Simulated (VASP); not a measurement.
# BeCo (Pm-3m) in VASP: a series of runs

The runs below take BeCo through single point, with PBEsol.

Program: VASP 6.6.1. These are calculated values, not measurements. Logs are shortened: lines on timing, memory, paths and dates and some standing lists are left out, and cuts for length are marked.

### 1 Starting point

It takes space group Pm-3m (No. 221, cubic). Conventional cell: a = 2.730 Å, b = 2.730 Å, c = 2.730 Å, α = 90.00°, β = 90.00°, γ = 90.00°. Around Be (site symmetry m-3m) lie 8 Co at 2.36 Å. Around Co (site symmetry m-3m) lie 8 Be at 2.36 Å.

### 2 Single point, PBEsol

Input file INCAR:

```
ALGO = Normal
EDIFF = 1E-6
ENCUT = 520
GGA = PS
ISIF = 2
ISMEAR = -1
LASPH = True
LCHARG = False
LREAL = False
LWAVE = False
NBANDS = 12
NELM = 100
PREC = Accurate
SIGMA = 0.05
```

Input file KPOINTS:

```
k-points
0
Gamma
  10 10 10
```

Input file POSCAR:

```
BeCo
1.0
    2.7302789800      0.0000000000      0.0000000000
    0.0000000000      2.7302789800      0.0000000000
    0.0000000000      0.0000000000      2.7302789800
Be Co
1 1
Direct
    0.0000000000      0.0000000000      0.0000000000
    0.5000000000      0.5000000000      0.5000000000
```

Potentials or basis: VASP PAW PBE potentials, release 64 (Be, Co).

The run is started by

```bash
> cat potpaw_PBE.64/Be/POTCAR potpaw_PBE.64/Co/POTCAR > POTCAR
> mpirun -np 1 vasp_std > vasp.out
```

OUTCAR:

```text
EDIFF = 1E-6
   ENCUT = 520
   GGA = PS
   ISIF = 2
   ISMEAR = -1
   LASPH = True
   LREAL = False
   NELM = 100
   PREC = Accurate

 ion  position               nearest neighbor table
   1  0.000  0.000  0.000-   2 2.36   2 2.36   2 2.36   2 2.36   2 2.36   2 2.36   2 2.36   2 2.36

   2  0.500  0.500  0.500-   1 2.36   1 2.36   1 2.36   1 2.36   1 2.36   1 2.36   1 2.36   1 2.36

  LATTYP: Found a simple cubic cell.
 ALAT       =     2.7302789800

  Lattice vectors:

 A1 = (   2.7302789800,   0.0000000000,   0.0000000000)
 A2 = (   0.0000000000,   2.7302789800,   0.0000000000)
 A3 = (   0.0000000000,   0.0000000000,   2.7302789800)

Analysis of symmetry for initial positions (statically):
=====================================================================
 Subroutine PRICEL returns:
 Original cell was already a primitive cell.

 Routine SETGRP: Setting up the symmetry group for a
 simple cubic supercell.

 Subroutine GETGRP returns: Found 48 space group operations
 (whereof 48 operations were pure point group operations)
 out of a pool of 48 trial point group operations.

The static configuration has the point symmetry O_h .

Analysis of symmetry for dynamics (positions and initial velocities):
=====================================================================
 Subroutine PRICEL returns:
 Original cell was already a primitive cell.

 Routine SETGRP: Setting up the symmetry group for a
 simple cubic supercell.

 Subroutine GETGRP returns: Found 48 space group operations
 (whereof 48 operations were pure point group operations)
 out of a pool of 48 trial point group operations.

The dynamic configuration has the point symmetry O_h .

 Subroutine INISYM returns: Found 48 space group operations
 (whereof 48 operations are pure point group operations),
 and found     1 'primitive' translations

----------------------------------------------------------------------------------------

                                     Primitive cell

  volume of cell :      20.3527

  direct lattice vectors                    reciprocal lattice vectors
     2.730278980  0.000000000  0.000000000     0.366262938  0.000000000  0.000000000
     0.000000000  2.730278980  0.000000000     0.000000000  0.366262938  0.000000000
     0.000000000  0.000000000  2.730278980     0.000000000  0.000000000  0.366262938

  length of vectors
     2.730278980  2.730278980  2.730278980     0.366262938  0.366262938  0.366262938

  position of ions in fractional coordinates (direct lattice)
     0.000000000  0.000000000  0.000000000
     0.500000000  0.500000000  0.500000000

  ion indices of the primitive-cell ions
   primitive index   ion index
                 1           1
                 2           2

----------------------------------------------------------------------------------------

 KPOINTS: k-points

Automatic generation of k-mesh.
 Grid dimensions read from file:
 generate k-points for:   10   10   10

 Generating k-lattice:

  Cartesian coordinates                     Fractional coordinates (reciprocal lattice)
     0.036626294  0.000000000  0.000000000     0.100000000  0.000000000  0.000000000
     0.000000000  0.036626294  0.000000000     0.000000000  0.100000000  0.000000000
     0.000000000  0.000000000  0.036626294     0.000000000  0.000000000  0.100000000

  Length of vectors
     0.036626294  0.036626294  0.036626294

  Shift w.r.t. Gamma in fractional coordinates (k-lattice)
     0.000000000  0.000000000  0.000000000

 Subroutine IBZKPT returns following result:
 ===========================================

 Found     56 irreducible k-points:

 Following reciprocal coordinates:
            Coordinates               Weight
  0.000000  0.000000  0.000000      1.000000
  0.100000  0.000000  0.000000      6.000000
  0.200000  0.000000  0.000000      6.000000
  0.300000  0.000000  0.000000      6.000000
  0.400000  0.000000  0.000000      6.000000
  0.500000  0.000000  0.000000      3.000000
[... 16 lines left out ...]
  0.200000  0.100000  0.100000     24.000000
  0.300000  0.100000  0.100000     24.000000
 [... further k-points ...]
   k-points           NKPTS =     56   k-points in BZ     NKDIM =     56   number of bands    NBANDS=     12
   number of dos      NEDOS =    301   number of ions     NIONS =      2
   total plane-waves  NPLWV =   8000
   dimension x,y,z NGX =    20 NGY =   20 NGZ =   20
   dimension x,y,z NGXF=    40 NGYF=   40 NGZF=   40
   ions per type =               1   1
   NGX,Y,Z   is equivalent  to a cutoff of  12.18, 12.18, 12.18 a.u.
   NGXF,Y,Z  is equivalent  to a cutoff of  24.36, 24.36, 24.36 a.u.
 SYSTEM =  unknown system
   PREC   = accura    normal or accurate (medium, high low for compatibility)
   ISTART =      0    job   : 0-new  1-cont  2-samecut
   ICHARG =      2    charge: 1-file 2-atom 10-const
   ISPIN  =      1    spin polarized calculation?
   LNONCOLLINEAR =      F non collinear calculations
   LSORBIT =      F    spin-orbit coupling
   LASPH  =      T    aspherical Exc in radial PAW
   ENCUT  =  520.0 eV  38.22 Ry    6.18 a.u.   5.08  5.08  5.08*2*pi/ulx,y,z
   NELM   =    100;   NELMIN=  2; NELMDL= -5     # of ELM steps
   EDIFF  = 0.1E-05   stopping-criterion for ELM
   LREAL  =      F    real-space projection
   EDIFFG = 0.1E-04   stopping-criterion for IOM
   NSW    =      0    number of steps for IOM
   IBRION =     -1    ionic relax: 0-MD 1-quasi-New 2-CG
   NFREE  =      0    steps in history (QN), initial steepest desc. (CG)
   ISIF   =      2    stress and relaxation
   ISYM   =      2    0-nonsym 1-usesym 2-fastsym
   POTIM  = 0.5000    time-step for ionic-motion
   TEBEG  =    0.0;   TEEND  =   0.0 temperature during run
   PSTRESS=    0.0 pullay stress
   NELECT =      11.0000    total number of electrons
   NUPDOWN=      -1.0000    fix difference up-down
   EMIN   =  10.00;   EMAX   =-10.00  energy-range for DOS
   EFERMI =   0.00;   METHOD = LEGACY
   ISMEAR =    -1;   SIGMA  =   0.05  broadening in eV -4-tet -1-fermi 0-gaus
   EFERMI_NEDOS =   21; number of points for ismear=-14 and -15
   IALGO  =     38    algorithm
   IMIX   =      4    mixing-type and parameters
     AMIX     =   0.40;   BMIX     =  1.00
     AMIX_MAG =   1.60;   BMIX_MAG =  1.00
  volume/ion in A,a.u.               =      10.18        68.67
  Fermi-wavevector in a.u.,A,eV,Ry     =   1.333517  2.519983 24.194815  1.778269
  Thomas-Fermi vector in A             =   2.462370
   LORBIT       =      0    0 simple, 1 ext, 2 COOP (PROOUT), +10 PAW based schemes
   GGA     = PS    functional components
   LHFCALC =     F    Hartree Fock is set to
   AEXX    =    0.0000 exact exchange contribution
   IVDW    =     0    specifies the selected vdW correction
   LEPSILON=     F    determine dielectric tensor
   LRPA    =     F    only Hartree local field effects (RPA)
 non-spin polarized calculation
  energy-cutoff  :      520.00
  volume of cell :       20.35
 maximum number of plane-waves:       560
   NGX = 11   NGY = 11   NGZ = 11

 number of electron      11.0000008 magnetization

 Free energy of the ion-electron system (eV)
  ---------------------------------------------------
  ext. energy  EPLUGINS =         0.00000000
  ---------------------------------------------------
  free energy    TOTEN  =       -12.04164018 eV

  energy without entropy =      -12.01868174  energy(sigma->0) =      -12.03016096

 E-fermi :   7.0656     XC(G=0): -11.9283

 val. band max:        7.0514081278   @ k =   0.3000   0.1000   0.0000
 cond. band min:       7.0768514461   @ k =   0.4000   0.1000   0.0000
 fundamental gap:      0.0254433182
 Fermi energy:         7.0656091828

 k-point     1 :       0.0000    0.0000    0.0000
  band No.  band energies     occupation
      1      -1.6631      2.00000
      2       4.9347      2.00000
      3       4.9347      2.00000
      4       7.0769      0.88763
      5       7.0769      0.88761
      6       7.0769      0.88761
      7      14.1006      0.00000
      8      14.1006      0.00000
      9      14.1006      0.00000
     10      21.0452      0.00000
     11      21.0452      0.00000
     12      25.7145      0.00000

 k-point     2 :       0.1000    0.0000    0.0000
  band No.  band energies     occupation
      1      -1.4771      2.00000
      2       4.9460      2.00000
      3       4.9709      2.00000
      4       6.9645      1.76603
      5       6.9645      1.76602
      6       7.0844      0.81404
      7      13.0876      0.00000
      8      14.3920      0.00000
      9      14.3920      0.00000
     10      21.0840      0.00000
     11      22.1131      0.00000
     12      25.8323      0.00000

 k-point     3 :       0.2000    0.0000    0.0000
  band No.  band energies     occupation
      1      -0.9311      2.00000
      2       4.9210      2.00000
      3       5.0672      2.00000
      4       6.6945      1.99880
      5       6.6945      1.99880
      6       7.1042      0.63233
      7      11.1841      0.00000
      8      15.1959      0.00000
      9      15.1959      0.00000
     10      21.1986      0.00000
     11      23.7288      0.00000
     12      26.3939      0.00000
[... 286 lines left out ...]
 k-point    23 :       0.2000    0.1000    0.1000
  band No.  band energies     occupation
      1      -0.5658      2.00000
      2       5.0178      2.00000
      3       5.1186      2.00000
      4       6.5690      1.99990
      5       6.5995      1.99982
      6       6.9183      1.90016
      7      11.4824      0.00000
      8      14.0139      0.00000
      9      14.9473      0.00000
     10      23.0547      0.00000
     11      24.3552      0.00000
     12      25.3418      0.00000

 k-point    24 :       0.3000    0.1000    0.1000
  band No.  band energies     occupation
      1       0.2923      2.00000
      2       4.7659      2.00000
      3       5.2574      2.00000
      4       6.2676      2.00000
      5       6.3890      2.00000
      6       6.9599      1.78464
      7       9.7364      0.00000
      8      15.0647      0.00000
      9      15.9354      0.00000
     10      23.1949      0.00000
     11      23.4393      0.00000
     12      24.1540      0.00000

 [... further k-points ...]

------------------------ aborting loop because EDIFF is reached ----------------------------------------

  FORCE on cell =-STRESS in cart. coord.  units (eV):
  Direction    XX          YY          ZZ          XY          YZ          ZX
  --------------------------------------------------------------------------------------
  -------------------------------------------------------------------------------------
  Total       -3.4590804     -3.4590804     -3.4590804      0.0000000      0.0000000     -0.0000000
  in kB     -272.3015777   -272.3015777   -272.3015777      0.0000000      0.0000000     -0.0000000
  external PRESSURE =    -272.3015777 kB  Pullay stress =       0.0000000 kB

 VOLUME and BASIS-vectors are now :
 -----------------------------------------------------------------------------
  energy-cutoff  :      520.00
  volume of cell :       20.35
      direct lattice vectors                 reciprocal lattice vectors
     2.730278980  0.000000000  0.000000000     0.366262938  0.000000000  0.000000000
     0.000000000  2.730278980  0.000000000     0.000000000  0.366262938  0.000000000
     0.000000000  0.000000000  2.730278980     0.000000000  0.000000000  0.366262938

 POSITION                                       TOTAL-FORCE (eV/Angst)
 -----------------------------------------------------------------------------------
      0.00000      0.00000      0.00000         0.000000      0.000000      0.000000
      1.36514      1.36514      1.36514         0.000000      0.000000      0.000000
 -----------------------------------------------------------------------------------
    total drift:                               -0.000000      0.000000     -0.000000

  FREE ENERGIE OF THE ION-ELECTRON SYSTEM (eV)
  ---------------------------------------------------
  free  energy   TOTEN  =       -12.0416401820 eV

  energy  without entropy=      -12.0186817398  energy(sigma->0) =      -12.03016096
```

Wall time 8 s (1 thread of Intel Xeon Platinum 8488C (Sapphire Rapids), shared host); peak memory 0.13 GiB.

What came out:

| Item | Value |
| --- | --- |
| Free energy | -12.0416 eV |
| Pressure | -27.2 GPa |
| Band gap on the k mesh | none (metal or under the smearing width) |

Caveat: so large a pressure means that the cell lies far from this level's equilibrium, or that cutoff or potentials fall short; the potentials were made for another functional, which shifts forces and pressure. Spin polarisation is off, so any magnetic state and its effect on volume and gap are missing.

(Continued in part 2 of 2.)
